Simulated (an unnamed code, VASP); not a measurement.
# Cross-check of AlCo between VASP and the unnamed code, part 2 of 2

Wanted: the spread between two codes on one cell, functional and k mesh. The cell is taken from a series of runs on this material, whose earlier steps may have relaxed, scaled, displaced or heated it; both programs get it as it stands.

VASP 6.6.1 and the unnamed code.

So far: The structure; the unnamed code: zone-centre phonons, PBEsol.

### 3. VASP: zone-centre phonons, PBEsol

Level of this step: PBEsol, no spin polarisation; plane waves and PAW (Al, Co) (VASP).

The same cell, functional, mesh and smearing now go to VASP, with its own data sets.

Lines of VASP's logs that name or quote its potential files are left out.

The input, INCAR:

```
SYSTEM = AlCo
PREC = Accurate
ENCUT = 600
EDIFF = 1E-08
NELM = 120
ISMEAR = 1
SIGMA = 0.2
LREAL = .FALSE.
ALGO = Normal
GGA = PS
NBANDS = 12
LASPH = .TRUE.
LORBIT = 11
LWAVE = .FALSE.
LCHARG = .FALSE.
ISIF = 2
IBRION = 8
GGA_COMPAT = .FALSE.
KPAR = 2
```

The input, POSCAR:

```
AlCo
1.0
    2.7939868393      0.0000000000      0.0000000000
    0.0000000000      2.7939868393      0.0000000000
    0.0000000000      0.0000000000      2.8511024873
Al Co
1 1
Direct
    0.0000000000      0.0000000000      0.0000000000
    0.5000000000      0.5000000000      0.5000000000
```

The input, KPOINTS:

```
Automatic mesh
0
Gamma
16 16 16
0 0 0
```

PAW data sets: Al and Co (PBE family, release 64).

Started as:

```console
$ mpirun -np 2 vasp_std
```

Numbers of over 12 decimals in the logs are rounded to 6 here.

What it wrote:

```text
[banner, memory and clock lines left out]
running    2 mpi-ranks, on    1 nodes
 distrk:  each k-point on    1 cores,    2 groups
 distr:  one band on    1 cores,    1 groups

 POSCAR found type information on POSCAR AlCo
 POSCAR found :  2 types and       2 ions
|                                                                             |
|               ----> ADVICE to this user running VASP <----                  |
|                                                                             |
|     You enforced a specific xc type in the INCAR file but a different       |
|     [... a line on the potential file left out ...]
|     I HOPE YOU KNOW WHAT YOU ARE DOING!                                     |
|                                                                             |

 LDA part: xc-table for (Slater+PW92), standard interpolation
 POSCAR, INCAR and KPOINTS ok, starting setup
 FFT: planning ... GRIDC
 FFT: planning ... GRID_SOFT
 FFT: planning ... GRID
 WAVECAR not read
 entering main loop
       N       E                     dE             d eps       ncg     rms          rms(c)
DAV:   1     0.392384438771E+02    0.39238E+02   -0.58220E+03  9780   0.119E+03
DAV:   2    -0.132523139318E+02   -0.52491E+02   -0.48516E+02  9964   0.193E+02
DAV:   3    -0.149736919340E+02   -0.17214E+01   -0.17056E+01 11856   0.412E+01
DAV:   4    -0.150008042174E+02   -0.27112E-01   -0.27100E-01 10992   0.462E+00
DAV:   5    -0.150017122278E+02   -0.90801E-03   -0.90799E-03 11976   0.930E-01    0.136E+01
DAV:   6    -0.177802482738E+02   -0.27785E+01   -0.66848E+01 10848   0.112E+02    0.178E+01
DAV:   7    -0.131242008520E+02    0.46560E+01   -0.30995E+01 10920   0.714E+01    0.196E+00
DAV:   8    -0.130908410564E+02    0.33360E-01   -0.20642E-01 10620   0.369E+00    0.117E+00
DAV:   9    -0.130762731782E+02    0.14568E-01   -0.22874E-02 13012   0.191E+00    0.313E-01
DAV:  10    -0.130757656816E+02    0.50750E-03   -0.45346E-04 11232   0.180E-01    0.147E-01
DAV:  11    -0.130757422841E+02    0.23398E-04   -0.24553E-05 11940   0.451E-02    0.894E-03
DAV:  12    -0.130757415012E+02    0.78284E-06   -0.24845E-06 12944   0.170E-02    0.550E-03
DAV:  13    -0.130757414584E+02    0.42792E-07   -0.13485E-07 12784   0.350E-03    0.139E-03
DAV:  14    -0.130757414920E+02   -0.33538E-07   -0.56486E-09  6668   0.618E-04    0.429E-04
DAV:  15    -0.130757414977E+02   -0.57323E-08   -0.98262E-10  5612   0.398E-04
   1 F= -.13075741E+02 E0= -.13076019E+02  d E =0.832226E-03
 Linear response reoptimize wavefunctions to high precision
DAV:   1    -0.130757415021E+02   -0.43575E-08   -0.22058E-10  6212   0.124E-04
DAV:   2    -0.130757415021E+02   -0.23874E-11   -0.34291E-11  5440   0.616E-05
 Linear response DOF=           4
 Linear response progress:
  Degree of freedom:   1/  4
       N       E                     dE             d eps       ncg     rms          rms(c)
RMM:   1    -0.596263950986E-02   -0.59626E-02    0.76797E-04 38896   0.624E-01
RMM:   2    -0.564874801387E-02    0.31389E-03   -0.13698E-04 26388   0.222E-01    0.593E-02
RMM:   3    -0.563895680087E-02    0.97912E-05   -0.10870E-04 28398   0.810E-02    0.294E-02
RMM:   4    -0.571805532045E-02   -0.79099E-04   -0.42944E-05 28430   0.486E-02    0.585E-03
RMM:   5    -0.572514604382E-02   -0.70907E-05   -0.26302E-06 29039   0.121E-02    0.230E-03
RMM:   6    -0.572718869205E-02   -0.20426E-05   -0.12187E-07 27775   0.345E-03    0.106E-03
RMM:   7    -0.572723799771E-02   -0.49306E-07   -0.22864E-08 26677   0.190E-03    0.586E-04
RMM:   8    -0.572709836092E-02    0.13964E-06   -0.87860E-09 30930   0.581E-04    0.312E-04
RMM:   9    -0.572740829223E-02   -0.30993E-06   -0.62563E-10 31029   0.163E-04    0.884E-06
RMM:  10    -0.572737879292E-02    0.29499E-07   -0.59280E-10 31438   0.510E-05    0.164E-05
RMM:  11    -0.572739605333E-02   -0.17260E-07    0.28152E-10 30654   0.178E-05    0.303E-06
RMM:  12    -0.572739289542E-02    0.31579E-08    0.29323E-10 30906   0.816E-06    0.495E-07
 first order change of Fermi-energy   0.38163E-04
 force on displaced ion       1 direction 1 :  -8.169   0.000   0.000
 Linear response progress:
  Degree of freedom:   2/  4
       N       E                     dE             d eps       ncg     rms          rms(c)
RMM:   1    -0.631765089741E-02   -0.63177E-02    0.25666E-03 21533   0.660E-01
RMM:   2    -0.601067345477E-02    0.30698E-03   -0.92953E-05 14560   0.235E-01    0.632E-02
RMM:   3    -0.599406872698E-02    0.16605E-04   -0.13285E-04 15712   0.888E-02    0.305E-02
RMM:   4    -0.607684339743E-02   -0.82775E-04   -0.49697E-05 15718   0.521E-02    0.614E-03
RMM:   5    -0.608407997090E-02   -0.72366E-05   -0.32621E-06 16013   0.132E-02    0.240E-03
RMM:   6    -0.608584427077E-02   -0.17643E-05   -0.21941E-07 14708   0.475E-03    0.154E-03
RMM:   7    -0.608609119795E-02   -0.24693E-06   -0.44233E-08 14557   0.266E-03    0.627E-04
RMM:   8    -0.608594329594E-02    0.14790E-06   -0.99062E-09 17104   0.742E-04    0.334E-04
RMM:   9    -0.608627667082E-02   -0.33337E-06   -0.11419E-09 16976   0.188E-04    0.126E-05
RMM:  10    -0.608624115868E-02    0.35512E-07   -0.17833E-10 17412   0.563E-05    0.230E-05
RMM:  11    -0.608625752811E-02   -0.16369E-07   -0.19262E-11 17063   0.195E-05    0.521E-06
RMM:  12    -0.608625554915E-02    0.19790E-08   -0.17699E-11 16912   0.872E-06    0.844E-07
 first order change of Fermi-energy  -0.59516E-04
 force on displaced ion       1 direction 3 :   0.000   0.000  -8.251
 Linear response progress:
  Degree of freedom:   3/  4
       N       E                     dE             d eps       ncg     rms          rms(c)
RMM:   1    -0.167478940548E+00   -0.16748E+00   -0.10383E-01 26037   0.259E+00
RMM:   2    -0.167282931233E+00    0.19601E-03   -0.26805E-03 26278   0.536E-01    0.169E-01
RMM:   3    -0.167185036459E+00    0.97895E-04   -0.17616E-04 27564   0.112E-01    0.101E-01
RMM:   4    -0.167539643503E+00   -0.35461E-03   -0.23597E-04 29181   0.117E-01    0.746E-03
RMM:   5    -0.167509101953E+00    0.30542E-04   -0.55216E-06 30095   0.246E-02    0.558E-03
RMM:   6    -0.167494658128E+00    0.14444E-04   -0.31687E-07 27308   0.659E-03    0.436E-03
RMM:   7    -0.167454893289E+00    0.39765E-04   -0.13694E-07 25248   0.510E-03    0.281E-04
RMM:   8    -0.167451816118E+00    0.30772E-05   -0.28753E-08 31285   0.160E-03    0.273E-04
RMM:   9    -0.167453453342E+00   -0.16372E-05   -0.40085E-09 30867   0.473E-04    0.568E-05
RMM:  10    -0.167453743164E+00   -0.28982E-06   -0.10171E-09 32683   0.154E-04    0.238E-05
RMM:  11    -0.167453781563E+00   -0.38398E-07   -0.86873E-10 31861   0.577E-05    0.337E-06
RMM:  12    -0.167453816074E+00   -0.34511E-07   -0.90511E-10 32691   0.307E-05    0.130E-06
RMM:  13    -0.167453809642E+00    0.64315E-08   -0.88778E-10 30111   0.217E-05    0.512E-07
 first order change of Fermi-energy   0.12612E-02
 force on displaced ion       2 direction 1 :  -8.169   0.000   0.000
 Linear response progress:
  Degree of freedom:   4/  4
       N       E                     dE             d eps       ncg     rms          rms(c)
RMM:   1    -0.168393892542E+00   -0.16839E+00   -0.10558E-01 14505   0.259E+00
RMM:   2    -0.167976172580E+00    0.41772E-03   -0.26655E-03 14566   0.540E-01    0.168E-01
RMM:   3    -0.167921397278E+00    0.54775E-04   -0.17827E-04 15250   0.111E-01    0.100E-01
RMM:   4    -0.168314822677E+00   -0.39343E-03   -0.21437E-04 16216   0.111E-01    0.776E-03
RMM:   5    -0.168284345095E+00    0.30478E-04   -0.57194E-06 16553   0.255E-02    0.652E-03
RMM:   6    -0.168271838278E+00    0.12507E-04   -0.63260E-07 14617   0.965E-03    0.405E-03
RMM:   7    -0.168232802667E+00    0.39036E-04   -0.16152E-07 16419   0.407E-03    0.193E-04
RMM:   8    -0.168230718003E+00    0.20847E-05   -0.72193E-09 17484   0.736E-04    0.758E-05
RMM:   9    -0.168230496082E+00    0.22192E-06   -0.15758E-09 17480   0.185E-04    0.234E-05
RMM:  10    -0.168230440278E+00    0.55804E-07   -0.30568E-10 17988   0.754E-05    0.784E-06
RMM:  11    -0.168230489749E+00   -0.49471E-07   -0.63245E-10 17550   0.338E-05    0.237E-06
RMM:  12    -0.168230474068E+00    0.15680E-07   -0.60061E-10 17849   0.204E-05    0.828E-07
RMM:  13    -0.168230473506E+00    0.56239E-09   -0.61312E-10 14979   0.176E-05    0.157E-07
 first order change of Fermi-energy   0.36089E-02
 force on displaced ion       2 direction 3 :  -0.000  -0.000  -8.254
 Linear response finished
```

From OUTCAR (step 3):

```text
ion  position               nearest neighbor table
   1  0.000  0.000  0.000-   2 2.44   2 2.44   2 2.44   2 2.44   2 2.44   2 2.44   2 2.44   2 2.44

  LATTYP: Found a simple tetragonal cell.
 ALAT       =     2.7939868393
 C/A-ratio  =     1.0204423468

 Subroutine GETGRP returns: Found 16 space group operations
 (whereof 16 operations were pure point group operations)

The static configuration has the point symmetry D_4h.

 Found    405 irreducible k-points:

   k-points           NKPTS =    405   k-points in BZ     NKDIM =    405   number of bands    NBANDS=     12

   dimension x,y,z NGX =    24 NGY =   24 NGZ =   24
   dimension x,y,z NGXF=    48 NGYF=   48 NGZF=   48

   ENCUT  =  600.0 eV  44.10 Ry    6.64 a.u.   5.58  5.58  5.69*2*pi/ulx,y,z

   NELECT =      12.0000    total number of electrons

 k-points in reciprocal lattice and weights: Automatic mesh
   0.00000000  0.00000000  0.00000000       0.000
   0.06250000  0.00000000  0.00000000       0.001
   0.12500000  0.00000000  0.00000000       0.001
   0.18750000  0.00000000  0.00000000       0.001
   0.25000000  0.00000000  0.00000000       0.001
   0.31250000  0.00000000  0.00000000       0.001
   0.37500000  0.00000000  0.00000000       0.001
   0.43750000  0.00000000  0.00000000       0.001
   0.50000000  0.00000000  0.00000000       0.000
[...]
0.50000000  0.43750000  0.50000000       0.001
   0.50000000  0.50000000  0.50000000       0.000

 average (electrostatic) potential at core
       1 -68.3512       2 -77.1409

  Total        0.4356737      0.4356737      0.0130577      0.0000000      0.0000000      0.0000000
  in kB       31.3624810     31.3624810      0.9399728      0.0000000      0.0000000      0.0000000
  external PRESSURE =      21.2216449 kB  Pullay stress =       0.0000000 kB

  energy-cutoff  :      600.00
  volume of cell :       22.26
      direct lattice vectors                 reciprocal lattice vectors
     2.793986839  0.000000000  0.000000000     0.357911493  0.000000000  0.000000000
     0.000000000  2.793986839  0.000000000     0.000000000  0.357911493  0.000000000
     0.000000000  0.000000000  2.851102487     0.000000000  0.000000000  0.350741513

 POSITION                                       TOTAL-FORCE (eV/Angst)
 -----------------------------------------------------------------------------------
      0.00000      0.00000      0.00000         0.000000      0.000000      0.000000
      1.39699      1.39699      1.42555         0.000000      0.000000      0.000000
 -----------------------------------------------------------------------------------
    total drift:                                0.000000      0.000000     -0.000000

 Eigenvectors and eigenvalues of the dynamical matrix
 ----------------------------------------------------

   1 f  =   10.439149 THz    65.591109 2PiTHz  348.212534 cm-1    43.172832 meV
             X         Y         Z           dx          dy          dz
      0.000000  0.000000  0.000000     0.000000    0.000000    0.828177
      1.396993  1.396993  1.425551    -0.000000   -0.000000   -0.560467

   2 f  =   10.386522 THz    65.260446 2PiTHz  346.457098 cm-1    42.955186 meV
             X         Y         Z           dx          dy          dz
      0.000000  0.000000  0.000000    -0.791182   -0.244924    0.000000
      1.396993  1.396993  1.425551     0.535331    0.165721   -0.000000

   3 f  =   10.386522 THz    65.260446 2PiTHz  346.457098 cm-1    42.955186 meV
             X         Y         Z           dx          dy          dz
      0.000000  0.000000  0.000000     0.244924   -0.791182    0.000000
      1.396993  1.396993  1.425551    -0.165721    0.535331   -0.000000

   4 f/i=    0.000045 THz     0.000284 2PiTHz    0.001510 cm-1     0.000187 meV
             X         Y         Z           dx          dy          dz
      0.000000  0.000000  0.000000    -0.526395    0.192227   -0.000000
      1.396993  1.396993  1.425551    -0.777975    0.284098   -0.000000

   5 f/i=    0.000045 THz     0.000284 2PiTHz    0.001510 cm-1     0.000187 meV
             X         Y         Z           dx          dy          dz
      0.000000  0.000000  0.000000     0.192227    0.526395   -0.000000
      1.396993  1.396993  1.425551     0.284098    0.777975   -0.000000

   6 f/i=    0.000862 THz     0.005419 2PiTHz    0.028770 cm-1     0.003567 meV
             X         Y         Z           dx          dy          dz
      0.000000  0.000000  0.000000    -0.000000   -0.000000   -0.560467
      1.396993  1.396993  1.425551    -0.000000   -0.000000   -0.828177

 ELASTIC MODULI CONTR FROM IONIC RELAXATION (kBar)
 Direction    XX          YY          ZZ          XY          YZ          ZX
 --------------------------------------------------------------------------------
 XX           0.0000      0.0000      0.0000      0.0000      0.0000      0.0000
 YY           0.0000      0.0000      0.0000      0.0000      0.0000      0.0000
 ZZ           0.0000      0.0000      0.0000      0.0000      0.0000      0.0000
 XY           0.0000      0.0000      0.0000      0.0000      0.0000      0.0000
 YZ           0.0000      0.0000      0.0000      0.0000      0.0000      0.0000
 ZX           0.0000      0.0000      0.0000      0.0000      0.0000      0.0000
 --------------------------------------------------------------------------------
```

This run has no spin polarisation, so a moment on Co, if there is one, isn't seen.

### 4. Differences

Known differences besides the potentials themselves: the data sets hold 20 valence electrons in the unnamed code (on its PAW soft_1 files) and 12 in VASP; the cutoff is 420 eV in the unnamed code and 600 eV in VASP; the unnamed code makes its cores anew for this functional, VASP keeps those of its PBE data sets. Total energies have different zeros and are not compared.

The two programs side by side:

| quantity | unnamed code | VASP | difference |
| --- | --- | --- | --- |
| optical mode 1 to 2 (cm⁻¹) | 345.2 | 346.5 | -0.37 % |
| optical mode 3 (cm⁻¹) | 346.8 | 348.2 | -0.41 % |

Modes are paired by rising frequency, not by their patterns, so a pair may set unlike modes beside each other; they are those without the splitting of longitudinal modes.

### 5. Summary of results

| Quantity | Value |
| --- | --- |
| r.m.s. difference of the optical zone-centre modes, each program's sorted by frequency (zone-centre phonons, PBEsol) | 1.3 cm⁻¹ |

The r.m.s. difference of the optical zone-centre modes, each program's sorted by frequency is 1.3 cm⁻¹ (zone-centre phonons, PBEsol). The data sets hold unlike numbers of valence electrons (20 in the unnamed code and 12 in VASP), so part of the differences may come from the potentials. How closely two codes agree says nothing of how well the functional describes the real material.

[Lines on the potential files, build, host, timing and source positions are cut from VASP's logs without a mark.]

[Logs are printed without paths, hosts, clocks, repeated set-up lines and the standing remarks that a program may print on its own settings, such as how far it seeks lower states.]

[Hosts, paths, dates, database ids (printed as entryN), source tags and the programs' standing remarks are cut or masked in the printed files.]

[VASP runs that did not converge can be left out without a line of their own.]
